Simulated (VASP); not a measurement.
# BaScO3 (Pm-3m) in VASP: a series of runs

The runs below take BaScO3 through single point, with PBEsol.

Everything below comes from runs of VASP 6.6.1. Logs are shortened: lines on timing, memory, paths and dates and some standing lists are left out, and cuts for length are marked.

## 1. The cell of the first run

The structure is cubic, space group Pm-3m (No. 221). The conventional cell has a = 4.148 Å, b = 4.148 Å, c = 4.148 Å, α = 90.00°, β = 90.00°, γ = 90.00°. Within 3.9 Å of Ba (site symmetry m-3m) lie 12 O at 2.93 Å and 8 Sc at 3.59 Å. Within 2.7 Å of Sc (site symmetry m-3m) lie 6 O at 2.07 Å. O (site symmetry 4/mmm) has 2 Sc at 2.07 Å within 2.7 Å.

## 2. Single point, PBEsol

File INCAR:

```
ALGO     = Normal         # electronic algorithm
EDIFF    = 1E-6           # SCF threshold, eV
ENCUT    = 520            # plane-wave cutoff, eV
GGA      = PS             # functional
ISIF     = 2              # what is computed and relaxed
ISMEAR   = -1             # smearing method
LASPH    = True           # aspherical terms in the spheres
LCHARG   = True           # write CHGCAR
LELF     = True           # ELF
LREAL    = False          # projectors in reciprocal space
LVHAR    = True         
LWAVE    = False          # write WAVECAR
NBANDS   = 28             # bands
NELM     = 100            # most SCF steps
PREC     = Accurate       # precision mode
SIGMA    = 0.1            # smearing width, eV
```

File KPOINTS:

```
k-points
0
Gamma
  6 6 6
```

File POSCAR:

```
BaScO3
1.0
    4.1481628925      0.0000000000      0.0000000000
    0.0000000000      4.1481628925      0.0000000000
    0.0000000000      0.0000000000      4.1481628925
Ba Sc O
1 1 3
Direct
    0.0000000000      0.0000000000      0.0000000000
    0.5000000000      0.5000000000      0.5000000000
    0.5000000000      0.5000000000      0.0000000000
    0.5000000000      0.0000000000      0.5000000000
    0.0000000000      0.5000000000      0.5000000000
```

Potentials or basis: VASP PAW PBE potentials, release 64 (Ba_sv, Sc_sv, O).

The run is started by

```bash
$ cat potpaw_PBE.64/Ba_sv/POTCAR potpaw_PBE.64/Sc_sv/POTCAR potpaw_PBE.64/O/POTCAR > POTCAR
$ mpirun -np 1 vasp_std > vasp.out
```

OUTCAR:

```text
EDIFF = 1E-6
   ENCUT = 520
   GGA = PS
   ISIF = 2
   ISMEAR = -1
   LASPH = True
   LREAL = False
   NELM = 100
   PREC = Accurate

 ion  position               nearest neighbor table
   1  0.000  0.000  0.000-   3 2.93   4 2.93   5 2.93   4 2.93   5 2.93   3 2.93   5 2.93   5 2.93
                             3 2.93   4 2.93   4 2.93   3 2.93   2 3.59   2 3.59   2 3.59   2 3.59
   2  0.500  0.500  0.500-   3 2.07   4 2.07   5 2.07   3 2.07   4 2.07   5 2.07   1 3.59   1 3.59
                             1 3.59   1 3.59   1 3.59   1 3.59   1 3.59   1 3.59
   3  0.500  0.500  0.000-   2 2.07   2 2.07   1 2.93   1 2.93   1 2.93   1 2.93
   4  0.500  0.000  0.500-   2 2.07   2 2.07   1 2.93   1 2.93   1 2.93   1 2.93
   5  0.000  0.500  0.500-   2 2.07   2 2.07   1 2.93   1 2.93   1 2.93   1 2.93

  LATTYP: Found a simple cubic cell.
 ALAT       =     4.1481628925

  Lattice vectors:

 A1 = (   4.1481628925,   0.0000000000,   0.0000000000)
 A2 = (   0.0000000000,   4.1481628925,   0.0000000000)
 A3 = (   0.0000000000,   0.0000000000,   4.1481628925)

Analysis of symmetry for initial positions (statically):
=====================================================================
 Subroutine PRICEL returns:
 Original cell was already a primitive cell.

 Routine SETGRP: Setting up the symmetry group for a
 simple cubic supercell.

 Subroutine GETGRP returns: Found 48 space group operations
 (whereof 48 operations were pure point group operations)
 out of a pool of 48 trial point group operations.

The static configuration has the point symmetry O_h .

Analysis of symmetry for dynamics (positions and initial velocities):
=====================================================================
 Subroutine PRICEL returns:
 Original cell was already a primitive cell.

 Routine SETGRP: Setting up the symmetry group for a
 simple cubic supercell.

 Subroutine GETGRP returns: Found 48 space group operations
 (whereof 48 operations were pure point group operations)
 out of a pool of 48 trial point group operations.

The dynamic configuration has the point symmetry O_h .

 Subroutine INISYM returns: Found 48 space group operations
 (whereof 48 operations are pure point group operations),
 and found     1 'primitive' translations

----------------------------------------------------------------------------------------

                                     Primitive cell

  volume of cell :      71.3785

  direct lattice vectors                    reciprocal lattice vectors
     4.148162893  0.000000000  0.000000000     0.241070572  0.000000000  0.000000000
     0.000000000  4.148162893  0.000000000     0.000000000  0.241070572  0.000000000
     0.000000000  0.000000000  4.148162893     0.000000000  0.000000000  0.241070572

  length of vectors
     4.148162893  4.148162893  4.148162893     0.241070572  0.241070572  0.241070572

  position of ions in fractional coordinates (direct lattice)
     0.000000000  0.000000000  0.000000000
     0.500000000  0.500000000  0.500000000
     0.500000000  0.500000000  0.000000000
     0.500000000  0.000000000  0.500000000
     0.000000000  0.500000000  0.500000000

  ion indices of the primitive-cell ions
   primitive index   ion index
                 1           1
                 2           2
                 3           3
                 4           4
                 5           5

----------------------------------------------------------------------------------------

 KPOINTS: k-points

Automatic generation of k-mesh.
 Grid dimensions read from file:
 generate k-points for:    6    6    6

 Generating k-lattice:

  Cartesian coordinates                     Fractional coordinates (reciprocal lattice)
     0.040178429  0.000000000  0.000000000     0.166666667  0.000000000  0.000000000
     0.000000000  0.040178429  0.000000000     0.000000000  0.166666667  0.000000000
     0.000000000  0.000000000  0.040178429     0.000000000  0.000000000  0.166666667

  Length of vectors
     0.040178429  0.040178429  0.040178429

  Shift w.r.t. Gamma in fractional coordinates (k-lattice)
     0.000000000  0.000000000  0.000000000

 Subroutine IBZKPT returns following result:
 ===========================================

 Found     20 irreducible k-points:

 Following reciprocal coordinates:
            Coordinates               Weight
  0.000000  0.000000  0.000000      1.000000
  0.166667  0.000000  0.000000      6.000000
  0.333333  0.000000  0.000000      6.000000
  0.500000  0.000000  0.000000      3.000000
  0.166667  0.166667  0.000000     12.000000
  0.333333  0.166667  0.000000     24.000000
[... 12 lines left out ...]
  0.500000  0.500000  0.333333      6.000000
  0.500000  0.500000  0.500000      1.000000
   k-points           NKPTS =     20   k-points in BZ     NKDIM =     20   number of bands    NBANDS=     28
   number of dos      NEDOS =    301   number of ions     NIONS =      5
   total plane-waves  NPLWV =  32768
   dimension x,y,z NGX =    32 NGY =   32 NGZ =   32
   dimension x,y,z NGXF=    64 NGYF=   64 NGZF=   64
   ions per type =               1   1   3
   NGX,Y,Z   is equivalent  to a cutoff of  12.82, 12.82, 12.82 a.u.
   NGXF,Y,Z  is equivalent  to a cutoff of  25.65, 25.65, 25.65 a.u.
 SYSTEM =  unknown system
   PREC   = accura    normal or accurate (medium, high low for compatibility)
   ISTART =      0    job   : 0-new  1-cont  2-samecut
   ICHARG =      2    charge: 1-file 2-atom 10-const
   ISPIN  =      1    spin polarized calculation?
   LNONCOLLINEAR =      F non collinear calculations
   LSORBIT =      F    spin-orbit coupling
   LASPH  =      T    aspherical Exc in radial PAW
   ENCUT  =  520.0 eV  38.22 Ry    6.18 a.u.   7.71  7.71  7.71*2*pi/ulx,y,z
   NELM   =    100;   NELMIN=  2; NELMDL= -5     # of ELM steps
   EDIFF  = 0.1E-05   stopping-criterion for ELM
   LREAL  =      F    real-space projection
[... 7 lines left out ...]
   TEBEG  =    0.0;   TEEND  =   0.0 temperature during run
   PSTRESS=    0.0 pullay stress
   NELECT =      39.0000    total number of electrons
   NUPDOWN=      -1.0000    fix difference up-down
   EMIN   =  10.00;   EMAX   =-10.00  energy-range for DOS
   EFERMI =   0.00;   METHOD = LEGACY
   ISMEAR =    -1;   SIGMA  =   0.10  broadening in eV -4-tet -1-fermi 0-gaus
   EFERMI_NEDOS =   21; number of points for ismear=-14 and -15
   IALGO  =     38    algorithm
   IMIX   =      4    mixing-type and parameters
     AMIX     =   0.40;   BMIX     =  1.00
     AMIX_MAG =   1.60;   BMIX_MAG =  1.00
  volume/ion in A,a.u.               =      14.28        96.34
  Fermi-wavevector in a.u.,A,eV,Ry     =   1.338363  2.529139 24.370964  1.791215
  Thomas-Fermi vector in A             =   2.466839
   LORBIT       =      0    0 simple, 1 ext, 2 COOP (PROOUT), +10 PAW based schemes
   GGA     = PS    functional components
   LHFCALC =     F    Hartree Fock is set to
   AEXX    =    0.0000 exact exchange contribution
   IVDW    =     0    specifies the selected vdW correction
   LEPSILON=     F    determine dielectric tensor
   LRPA    =     F    only Hartree local field effects (RPA)
 non-spin polarized calculation
  energy-cutoff  :      520.00
  volume of cell :       71.38
 maximum number of plane-waves:      1940
 NGX is ok and might be reduce to    32
   NGX = 15   NGY = 15   NGZ = 15

 number of electron      39.0000007 magnetization

 Free energy of the ion-electron system (eV)
  ---------------------------------------------------
  ext. energy  EPLUGINS =         0.00000000
  ---------------------------------------------------
  free energy    TOTEN  =       -38.65133962 eV

  energy without entropy =      -38.49839773  energy(sigma->0) =      -38.57486868

 E-fermi :   1.7766     XC(G=0): -10.9223

 val. band max:        1.7732015985   @ k =   0.5000   0.5000   0.3333
 cond. band min:       1.7932918598   @ k =   0.5000   0.3333   0.0000
 fundamental gap:      0.0200902613
 Fermi energy:         1.7765911695

 k-point     1 :       0.0000    0.0000    0.0000
  band No.  band energies     occupation
      1     -44.3521      2.00000
      2     -23.1966      2.00000
      3     -23.1966      2.00000
      4     -23.1966      2.00000
      5     -23.0295      2.00000
      6     -14.2981      2.00000
[... 20 lines left out ...]
     27       9.1250      0.00000
     28       9.1250      0.00000

 k-point     2 :       0.1667    0.0000    0.0000
  band No.  band energies     occupation
      1     -44.3515      2.00000
      2     -23.2733      2.00000
      3     -23.1955      2.00000
      4     -23.1955      2.00000
      5     -22.9750      2.00000
      6     -14.2941      2.00000
[... 20 lines left out ...]
     27       9.1267      0.00000
     28       9.6796      0.00000

 k-point     3 :       0.3333    0.0000    0.0000
  band No.  band energies     occupation
      1     -44.3503      2.00000
      2     -23.3829      2.00000
      3     -23.1933      2.00000
      4     -23.1933      2.00000
      5     -22.9075      2.00000
      6     -14.3699      2.00000
[... 20 lines left out ...]
     27       9.9556      0.00000
     28       9.9869      0.00000

 k-point     4 :       0.5000    0.0000    0.0000
  band No.  band energies     occupation
      1     -44.3497      2.00000
      2     -23.4298      2.00000
      3     -23.1922      2.00000
      4     -23.1922      2.00000
      5     -22.8805      2.00000
      6     -14.4261      2.00000
[... 20 lines left out ...]
     27       9.7236      0.00000
     28      10.4710      0.00000

 k-point     5 :       0.1667    0.1667    0.0000
  band No.  band energies     occupation
      1     -44.3509      2.00000
      2     -23.2856      2.00000
      3     -23.2354      2.00000
      4     -23.1944      2.00000
      5     -22.9458      2.00000
      6     -14.2523      2.00000
[... 20 lines left out ...]
     27       9.5028      0.00000
     28       9.9285      0.00000

 k-point     6 :       0.3333    0.1667    0.0000
  band No.  band energies     occupation
      1     -44.3497      2.00000
      2     -23.3679      2.00000
      3     -23.2379      2.00000
      4     -23.1923      2.00000
      5     -22.9050      2.00000
      6     -14.2669      2.00000
[... 339 lines left out ...]
      5     -22.8939      2.00000
      6     -13.6975      2.00000
[... 20 lines left out ...]
     27      10.5700      0.00000
     28      10.5700      0.00000

 k-point    18 :       0.5000    0.3333    0.3333
  band No.  band energies     occupation
      1     -44.3462      2.00000
      2     -23.3507      2.00000
      3     -23.3072      2.00000
      4     -23.3057      2.00000
      5     -22.8907      2.00000
      6     -13.6131      2.00000
[... 20 lines left out ...]
     27      10.4989      0.00000
     28      11.2786      0.00000

 k-point    19 :       0.5000    0.5000    0.3333
  band No.  band energies     occupation
      1     -44.3456      2.00000
      2     -23.3442      2.00000
      3     -23.3442      2.00000
      4     -23.3050      2.00000
      5     -22.8853      2.00000
      6     -13.4825      2.00000
[... 20 lines left out ...]
     27      10.8017      0.00000
     28      11.6564      0.00000

 k-point    20 :       0.5000    0.5000    0.5000
  band No.  band energies     occupation
      1     -44.3450      2.00000
      2     -23.3425      2.00000
      3     -23.3425      2.00000
      4     -23.3425      2.00000
      5     -22.8747      2.00000
      6     -13.3075      2.00000
[... 20 lines left out ...]
     27      11.5296      0.00000
     28      11.5296      0.00000

------------------------ aborting loop because EDIFF is reached ----------------------------------------

  FORCE on cell =-STRESS in cart. coord.  units (eV):
  Direction    XX          YY          ZZ          XY          YZ          ZX
  --------------------------------------------------------------------------------------
  -------------------------------------------------------------------------------------
  Total        0.4851447      0.4851447      0.4851447      0.0000000      0.0000000     -0.0000000
  in kB       10.8896636     10.8896636     10.8896636      0.0000000      0.0000000     -0.0000000
  external PRESSURE =      10.8896636 kB  Pullay stress =       0.0000000 kB

 VOLUME and BASIS-vectors are now :
 -----------------------------------------------------------------------------
  energy-cutoff  :      520.00
  volume of cell :       71.38
      direct lattice vectors                 reciprocal lattice vectors
     4.148162893  0.000000000  0.000000000     0.241070572  0.000000000  0.000000000
     0.000000000  4.148162893  0.000000000     0.000000000  0.241070572  0.000000000
     0.000000000  0.000000000  4.148162893     0.000000000  0.000000000  0.241070572

 POSITION                                       TOTAL-FORCE (eV/Angst)
 -----------------------------------------------------------------------------------
      0.00000      0.00000      0.00000         0.000000      0.000000      0.000000
      2.07408      2.07408      2.07408         0.000000      0.000000      0.000000
      2.07408      2.07408      0.00000         0.000000      0.000000      0.000000
      2.07408      0.00000      2.07408         0.000000      0.000000      0.000000
      0.00000      2.07408      2.07408         0.000000      0.000000      0.000000
 -----------------------------------------------------------------------------------
    total drift:                                0.000000     -0.000000     -0.000000

  FREE ENERGIE OF THE ION-ELECTRON SYSTEM (eV)
  ---------------------------------------------------
  free  energy   TOTEN  =       -38.6513396247 eV

  energy  without entropy=      -38.4983977318  energy(sigma->0) =      -38.57486868
```

It took 43 s on 1 thread of Intel Xeon 8259CL, shared host; peak memory 0.2 GiB.

What came out:

| Quantity | Value |
| --- | --- |
| Free energy | -38.6513 eV |
| Pressure | 1.1 GPa |
| Band gap on the k mesh | zero (an odd number of electrons rules out a gap without spin polarisation) |

Caveat: the PAW data sets were made with another functional, which shifts forces and pressure a little; spin-orbit coupling is left out, which moves the levels of the heavy elements; an odd number of electrons without spin polarisation forces a metal; a magnetic or distorted state may lie lower.

## 3. Single point, PBEsol

This run uses another cell than the first one, of 14.73 Å³/atom.

File INCAR:

```
SYSTEM = BaScO3
PREC = Accurate ; ENCUT = 520
EDIFF = 1E-6 ; ISMEAR = -1
SIGMA = 0.1 ; LREAL = .FALSE.
LASPH = .TRUE. ; NELM = 100
ALGO = Normal ; ISIF = 2
LWAVE = .FALSE. ; LCHARG = .TRUE.
GGA = PS ; LELF = .TRUE.
LVHAR = .TRUE. ; NBANDS = 28
```

File KPOINTS:

```
regular mesh
0
G
  6 6 6
  0 0 0
```

Changes to POSCAR since step 2:

```diff
@@ -2,5 +2,5 @@
 1.0
-    4.1481628925      0.0000000000      0.0000000000
-    0.0000000000      4.1481628925      0.0000000000
-    0.0000000000      0.0000000000      4.1481628925
+    4.1913760326      0.0000000000      0.0000000000
+    0.0000000000      4.1913760326      0.0000000000
+    0.0000000000      0.0000000000      4.1913760326
 Ba Sc O
```

Potentials or basis: VASP PAW PBE potentials, release 64 (Ba_sv, Sc_sv, O).

The run is started by

```bash
$ cat potpaw_PBE.64/Ba_sv/POTCAR potpaw_PBE.64/Sc_sv/POTCAR potpaw_PBE.64/O/POTCAR > POTCAR
$ mpirun -np 1 vasp_std > vasp.out
```

Run time: 49 s. Hardware: 1 thread of Intel Xeon 8259CL, shared host; peak memory 0.2 GiB.

It converged, with:

* Free energy: -38.6414 eV
* Pressure: -2.7 GPa
* Band gap on the k mesh: zero (an odd number of electrons rules out a gap without spin polarisation)

Levels at points of the mesh, in eV from the Fermi level:
```csv
k point,band 17,band 18,band 19,band 20,band 21,band 22
"(0.00, 0.00, 0.00)",-0.65,0.19,0.19,0.19,4.40,4.40
"(0.50, 0.00, 0.00)",-1.13,-1.13,-0.15,-0.15,4.83,6.14
"(0.50, 0.50, 0.00)",-0.76,-0.63,-0.63,0.17,6.11,6.11
"(0.50, 0.50, 0.50)",-1.85,0.24,0.24,0.24,6.41,6.41
```

Caveat: the PAW data sets were made with another functional, which shifts forces and pressure a little; spin-orbit coupling is left out, which moves the levels of the heavy elements; an odd number of electrons without spin polarisation forces a metal; a magnetic or distorted state may lie lower.
